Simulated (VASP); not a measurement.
# ZrOs (Cmmm) in VASP: single point with PBEsol

Aim: the single point of ZrOs with PBEsol.

Everything below comes from runs of VASP 6.6.1. Logs are shortened: lines on timing, memory, paths and dates and some standing lists are left out, and cuts for length are marked.

## (1) The cell of the first run

The structure is orthorhombic, space group Cmmm (No. 65). The conventional cell has a = 4.571 Å, b = 4.658 Å, c = 3.263 Å, α = 90.00°, β = 90.00°, γ = 90.00°. Within 3.7 Å of Zr (site symmetry mmm) lie 8 Os at 2.81 to 2.84 Å and 6 Zr at 3.26 Å. Os (site symmetry mmm) has 8 Zr at 2.81 to 2.84 Å and 6 Os at 3.26 Å within 3.7 Å.

## (2) Single point, PBEsol (strain +0.0187 x Voigt [0, 0, 0, 0, 0, 1])

Contents of INCAR:

```
  PREC = Accurate
  ENCUT = 520
  EDIFF = 1E-6
  ISMEAR = 0
  SIGMA = 0.15
  LREAL = False
  LASPH = True
  NELM = 100
  ALGO = Fast
  ISIF = 2
  LWAVE = False
  LCHARG = True
  GGA = PS
  LELF = True
  LVHAR = True
  NBANDS = 17
```

Contents of KPOINTS:

```
Automatic mesh
0
Gamma
  14 14 14
```

Contents of POSCAR:

```
ZrOs
1.0
    3.2630000000      0.0305090500      0.0000000000
    0.0305090500      3.2630000000      0.0000000000
    0.0000000000      0.0000000000      3.2630000000
Zr Os
1 1
Direct
    0.5000000000      0.5000000000      0.5000000000
    0.0000000000      0.0000000000      0.0000000000
```

Potentials or basis: VASP PAW PBE potentials, release 64 (Zr_sv, Os).

Started as:

```
cat potpaw_PBE.64/Zr_sv/POTCAR potpaw_PBE.64/Os/POTCAR > POTCAR
mpirun -np 1 vasp_std > vasp.out
```

OUTCAR:

```text
PREC = Accurate
   ENCUT = 520
   EDIFF = 1E-6
   ISMEAR = 0
   LREAL = False
   LASPH = True
   NELM = 100
   ISIF = 2
   GGA = PS

 ion  position               nearest neighbor table
   1  0.500  0.500  0.500-   2 2.81   2 2.81   2 2.81   2 2.81   2 2.84   2 2.84   2 2.84   2 2.84

   2  0.000  0.000  0.000-   1 2.81   1 2.81   1 2.81   1 2.81   1 2.84   1 2.84   1 2.84   1 2.84

  LATTYP: Found a base centered orthorhombic cell.
 ALAT       =     4.5714325417
 B/A-ratio  =     1.0188764952
 C/A-ratio  =     0.7137806301

  Lattice vectors:

 A1 = (  -0.0305090500,  -3.2630000000,   0.0000000000)
 A2 = (   3.2630000000,   0.0305090500,   0.0000000000)
 A3 = (   0.0000000000,   0.0000000000,   3.2630000000)

Analysis of symmetry for initial positions (statically):
=====================================================================
 Subroutine PRICEL returns:
 Original cell was already a primitive cell.

 Routine SETGRP: Setting up the symmetry group for a
 base centered orthorhombic supercell.

 Subroutine GETGRP returns: Found  8 space group operations
 (whereof  8 operations were pure point group operations)
 out of a pool of  8 trial point group operations.

The static configuration has the point symmetry D_2h.

Analysis of symmetry for dynamics (positions and initial velocities):
=====================================================================
 Subroutine PRICEL returns:
 Original cell was already a primitive cell.

 Routine SETGRP: Setting up the symmetry group for a
 base centered orthorhombic supercell.

 Subroutine GETGRP returns: Found  8 space group operations
 (whereof  8 operations were pure point group operations)
 out of a pool of  8 trial point group operations.

The dynamic configuration has the point symmetry D_2h.

 Subroutine INISYM returns: Found  8 space group operations
 (whereof  8 operations are pure point group operations),
 and found     1 'primitive' translations

----------------------------------------------------------------------------------------

                                     Primitive cell

  volume of cell :      34.7387

  direct lattice vectors                    reciprocal lattice vectors
     3.263000000  0.030509050  0.000000000     0.306493236 -0.002865712  0.000000000
     0.030509050  3.263000000  0.000000000    -0.002865712  0.306493236  0.000000000
     0.000000000  0.000000000  3.263000000     0.000000000  0.000000000  0.306466442

  length of vectors
     3.263142627  3.263142627  3.263000000     0.306506633  0.306506633  0.306466442

  position of ions in fractional coordinates (direct lattice)
     0.500000000  0.500000000  0.500000000
     0.000000000  0.000000000  0.000000000

  ion indices of the primitive-cell ions
   primitive index   ion index
                 1           1
                 2           2

----------------------------------------------------------------------------------------

 KPOINTS: Automatic mesh

Automatic generation of k-mesh.
 Grid dimensions read from file:
 generate k-points for:   14   14   14

 Generating k-lattice:

  Cartesian coordinates                     Fractional coordinates (reciprocal lattice)
     0.021892374 -0.000204694  0.000000000     0.071428571  0.000000000  0.000000000
    -0.000204694  0.021892374  0.000000000     0.000000000  0.071428571  0.000000000
     0.000000000  0.000000000  0.021890460     0.000000000  0.000000000  0.071428571

  Length of vectors
     0.021893331  0.021893331  0.021890460

  Shift w.r.t. Gamma in fractional coordinates (k-lattice)
     0.000000000  0.000000000  0.000000000

 Subroutine IBZKPT returns following result:
 ===========================================

 Found    456 irreducible k-points:

 Following reciprocal coordinates:
            Coordinates               Weight
  0.000000  0.000000  0.000000      1.000000
  0.071429  0.000000  0.000000      4.000000
  0.142857  0.000000  0.000000      4.000000
  0.214286  0.000000  0.000000      4.000000
  0.285714  0.000000  0.000000      4.000000
  0.357143  0.000000  0.000000      4.000000
[... 16 lines left out ...]
  0.214286  0.142857  0.000000      4.000000
  0.285714  0.142857  0.000000      4.000000
 [... further k-points ...]
   k-points           NKPTS =    456   k-points in BZ     NKDIM =    456   number of bands    NBANDS=     17
   number of dos      NEDOS =    301   number of ions     NIONS =      2
   total plane-waves  NPLWV =  13824
   dimension x,y,z NGX =    24 NGY =   24 NGZ =   24
   dimension x,y,z NGXF=    48 NGYF=   48 NGZF=   48
   ions per type =               1   1
   NGX,Y,Z   is equivalent  to a cutoff of  12.23, 12.23, 12.23 a.u.
   NGXF,Y,Z  is equivalent  to a cutoff of  24.45, 24.45, 24.46 a.u.
 SYSTEM =  unknown system
   PREC   = accura    normal or accurate (medium, high low for compatibility)
   ISTART =      0    job   : 0-new  1-cont  2-samecut
   ICHARG =      2    charge: 1-file 2-atom 10-const
   ISPIN  =      1    spin polarized calculation?
   LNONCOLLINEAR =      F non collinear calculations
   LSORBIT =      F    spin-orbit coupling
   LASPH  =      T    aspherical Exc in radial PAW
   ENCUT  =  520.0 eV  38.22 Ry    6.18 a.u.   6.07  6.07  6.07*2*pi/ulx,y,z
   NELM   =    100;   NELMIN=  2; NELMDL= -5     # of ELM steps
   EDIFF  = 0.1E-05   stopping-criterion for ELM
   LREAL  =      F    real-space projection
   EDIFFG = 0.1E-04   stopping-criterion for IOM
   NSW    =      0    number of steps for IOM
   IBRION =     -1    ionic relax: 0-MD 1-quasi-New 2-CG
   NFREE  =      0    steps in history (QN), initial steepest desc. (CG)
   ISIF   =      2    stress and relaxation
   ISYM   =      2    0-nonsym 1-usesym 2-fastsym
   POTIM  = 0.5000    time-step for ionic-motion
   TEBEG  =    0.0;   TEEND  =   0.0 temperature during run
   PSTRESS=    0.0 pullay stress
   NELECT =      20.0000    total number of electrons
   NUPDOWN=      -1.0000    fix difference up-down
   EMIN   =  10.00;   EMAX   =-10.00  energy-range for DOS
   EFERMI =   0.00;   METHOD = LEGACY
   ISMEAR =     0;   SIGMA  =   0.15  broadening in eV -4-tet -1-fermi 0-gaus
   EFERMI_NEDOS =   21; number of points for ismear=-14 and -15
   IALGO  =     68    algorithm
   IMIX   =      4    mixing-type and parameters
     AMIX     =   0.40;   BMIX     =  1.00
     AMIX_MAG =   1.60;   BMIX_MAG =  1.00
  volume/ion in A,a.u.               =      17.37       117.21
  Fermi-wavevector in a.u.,A,eV,Ry     =   1.361906  2.573629 25.235916  1.854787
  Thomas-Fermi vector in A             =   2.488441
   LORBIT       =      0    0 simple, 1 ext, 2 COOP (PROOUT), +10 PAW based schemes
   GGA     = PS    functional components
   LHFCALC =     F    Hartree Fock is set to
   AEXX    =    0.0000 exact exchange contribution
   IVDW    =     0    specifies the selected vdW correction
   LEPSILON=     F    determine dielectric tensor
   LRPA    =     F    only Hartree local field effects (RPA)
 non-spin polarized calculation
 RMM-DIIS sequential band-by-band and
 Gauss-broadening in eV      SIGMA  =   0.15
  energy-cutoff  :      520.00
  volume of cell :       34.74
 maximum number of plane-waves:       958
   NGX = 13   NGY = 13   NGZ = 13

 number of electron      20.0000000 magnetization

 Free energy of the ion-electron system (eV)
  ---------------------------------------------------
  ext. energy  EPLUGINS =         0.00000000
  ---------------------------------------------------
  free energy    TOTEN  =       -22.41447850 eV

  energy without entropy =      -22.41098934  energy(sigma->0) =      -22.41273392

 E-fermi :   9.6548     XC(G=0): -12.7639

 val. band max:        9.6474359799   @ k =   0.1429   0.0000   0.5000
 cond. band min:       9.6788662242   @ k =  -0.4286   0.1429   0.0000
 fundamental gap:      0.0314302443
 Fermi energy:         9.6547760580

 k-point     1 :       0.0000    0.0000    0.0000
  band No.  band energies     occupation
      1     -38.9597      2.00000
      2     -16.8540      2.00000
      3     -16.8475      2.00000
      4     -16.8408      2.00000
      5       1.6899      2.00000
      6       4.4868      2.00000
[... 9 lines left out ...]
     16      17.6652      0.00000
     17      17.7969      0.00000

 k-point     2 :       0.0714    0.0000    0.0000
  band No.  band energies     occupation
      1     -38.9574      2.00000
      2     -16.8762      2.00000
      3     -16.8465      2.00000
      4     -16.8450      2.00000
      5       1.8025      2.00000
      6       4.5400      2.00000
[... 9 lines left out ...]
     16      17.4026      0.00000
     17      18.3632      0.00000

 k-point     3 :       0.1429    0.0000    0.0000
  band No.  band energies     occupation
      1     -38.9510      2.00000
      2     -16.9510      2.00000
      3     -16.8438      2.00000
      4     -16.8434      2.00000
      5       2.1313      2.00000
      6       4.6950      2.00000
[... 9 lines left out ...]
     16      16.5530      0.00000
     17      19.6173      0.00000

 k-point     4 :       0.2143    0.0000    0.0000
  band No.  band energies     occupation
      1     -38.9416      2.00000
      2     -17.0585      2.00000
      3     -16.8399      2.00000
      4     -16.8397      2.00000
      5       2.6501      2.00000
      6       4.9463      2.00000
[... 9 lines left out ...]
     16      15.6111      0.00000
     17      21.1064      0.00000

 k-point     5 :       0.2857    0.0000    0.0000
  band No.  band energies     occupation
      1     -38.9312      2.00000
      2     -17.1755      2.00000
      3     -16.8356      2.00000
      4     -16.8354      2.00000
      5       3.3133      2.00000
      6       5.2793      2.00000
[... 9 lines left out ...]
     16      15.0020      0.00000
     17      22.7018      0.00000

 k-point     6 :       0.3571    0.0000    0.0000
  band No.  band energies     occupation
      1     -38.9218      2.00000
      2     -17.2789      2.00000
      3     -16.8316      2.00000
      4     -16.8316      2.00000
      5       4.0455      2.00000
      6       5.6621      2.00000
[... 9 lines left out ...]
     16      14.9636      0.00000
     17      24.3687      0.00000

 k-point     7 :       0.4286    0.0000    0.0000
  band No.  band energies     occupation
      1     -38.9153      2.00000
      2     -17.3494      2.00000
      3     -16.8289      2.00000
      4     -16.8289      2.00000
      5       4.7084      2.00000
      6       6.0179      2.00000
[... 9 lines left out ...]
     16      15.2209      0.00000
     17      23.5765      0.00000

 k-point     8 :       0.5000    0.0000    0.0000
  band No.  band energies     occupation
      1     -38.9130      2.00000
      2     -17.3744      2.00000
      3     -16.8280      2.00000
      4     -16.8280      2.00000
      5       5.0161      2.00000
      6       6.1467      2.00000
[... 9 lines left out ...]
     16      15.3677      0.00000
     17      23.2478      0.00000
[... 203 lines left out ...]
      1     -38.9394      2.00000
      2     -17.0578      2.00000
      3     -16.8647      2.00000
      4     -16.8387      2.00000
      5       2.7512      2.00000
      6       5.0218      2.00000
[... 9 lines left out ...]
     16      15.9583      0.00000
     17      20.9593      0.00000

 k-point    20 :      -0.1429    0.0714    0.0000
  band No.  band energies     occupation
      1     -38.9486      2.00000
      2     -16.9521      2.00000
      3     -16.8682      2.00000
      4     -16.8429      2.00000
      5       2.2428      2.00000
      6       4.7752      2.00000
[... 9 lines left out ...]
     16      16.9345      0.00000
     17      19.1998      0.00000

 k-point    21 :      -0.0714    0.0714    0.0000
  band No.  band energies     occupation
      1     -38.9551      2.00000
      2     -16.8852      2.00000
      3     -16.8627      2.00000
      4     -16.8457      2.00000
      5       1.9173      2.00000
      6       4.6140      2.00000
[... 9 lines left out ...]
     16      17.6254      0.00000
     17      18.2377      0.00000

 k-point    22 :       0.1429    0.1429    0.0000
  band No.  band energies     occupation
      1     -38.9429      2.00000
      2     -16.9506      2.00000
      3     -16.9327      2.00000
      4     -16.8381      2.00000
      5       2.5128      2.00000
      6       4.9045      2.00000
[... 9 lines left out ...]
     16      17.5682      0.00000
     17      18.9818      0.00000

 k-point    23 :       0.2143    0.1429    0.0000
  band No.  band energies     occupation
      1     -38.9340      2.00000
      2     -17.0466      2.00000
      3     -16.9319      2.00000
      4     -16.8325      2.00000
      5       2.9667      2.00000
      6       5.1117      2.00000
[... 9 lines left out ...]
     16      16.8182      0.00000
     17      19.8899      0.00000

 k-point    24 :       0.2857    0.1429    0.0000
  band No.  band energies     occupation
      1     -38.9241      2.00000
      2     -17.1590      2.00000
      3     -16.9239      2.00000
      4     -16.8266      2.00000
      5       3.5359      2.00000
      6       5.3651      2.00000
[... 9 lines left out ...]
     16      15.8900      0.00000
     17      21.1065      0.00000

 [... further k-points ...]

------------------------ aborting loop because EDIFF is reached ----------------------------------------

  FORCE on cell =-STRESS in cart. coord.  units (eV):
  Direction    XX          YY          ZZ          XY          YZ          ZX
  --------------------------------------------------------------------------------------
  -------------------------------------------------------------------------------------
  Total       -0.6685223     -0.6685223     -0.6610650     -0.3729340      0.0000000      0.0000000
  in kB      -30.8328207    -30.8328207    -30.4888823    -17.2000341      0.0000000      0.0000000
  external PRESSURE =     -30.7181746 kB  Pullay stress =       0.0000000 kB

 VOLUME and BASIS-vectors are now :
 -----------------------------------------------------------------------------
  energy-cutoff  :      520.00
  volume of cell :       34.74
      direct lattice vectors                 reciprocal lattice vectors
     3.263000000  0.030509050  0.000000000     0.306493236 -0.002865712  0.000000000
     0.030509050  3.263000000  0.000000000    -0.002865712  0.306493236  0.000000000
     0.000000000  0.000000000  3.263000000     0.000000000  0.000000000  0.306466442

 POSITION                                       TOTAL-FORCE (eV/Angst)
 -----------------------------------------------------------------------------------
      1.64675      1.64675      1.63150         0.000000      0.000000      0.000000
      0.00000      0.00000      0.00000        -0.000000      0.000000      0.000000
 -----------------------------------------------------------------------------------
    total drift:                                0.000000     -0.000000     -0.000000

  FREE ENERGIE OF THE ION-ELECTRON SYSTEM (eV)
  ---------------------------------------------------
  free  energy   TOTEN  =       -22.4144784963 eV

  energy  without entropy=      -22.4109893410  energy(sigma->0) =      -22.41273392
```

Wall time 7.2 min (1 thread of Oxide Virtual Turin-like, shared host); peak memory 0.35 GiB.

Results:

```
Free energy            : -22.4145 eV
Pressure               : -3.1 GPa
Band gap on the k mesh : zero (bands 10 and 11 overlap by 1.34 eV)
```

Levels at points of the mesh, in eV from the Fermi level:
| k point | band 8 | band 9 | band 10 | band 11 | band 12 | band 13 |
| --- | --- | --- | --- | --- | --- | --- |
| (0.00, 0.00, 0.00) | -1.67 | -1.56 | -1.44 | 2.17 | 2.17 | 5.11 |
| (0.50, 0.00, 0.00) | -1.63 | -1.63 | -1.09 | -0.65 | 1.01 | 1.02 |
| (0.50, 0.50, 0.00) | -3.24 | 0.52 | 0.60 | 1.10 | 1.38 | 2.85 |
| (0.00, 0.00, 0.50) | -1.65 | -1.62 | -1.09 | -0.65 | 0.99 | 1.04 |
| (0.50, 0.00, 0.50) | -3.28 | 0.53 | 0.61 | 1.24 | 1.24 | 2.84 |
| (0.50, 0.50, 0.50) | -2.18 | -2.12 | -2.05 | 0.62 | 0.62 | 3.90 |

Caveat: the cell differs from its parent crystal (strain +0.0187 x Voigt [0, 0, 0, 0, 0, 1]); the cell stands under tension; the PAW data sets were made with another functional, which shifts forces and pressure a little; spin-orbit coupling is left out, which moves the levels of the heavy elements.

The gap in the log of VASP goes by the Fermi energy; the results here count the filled bands.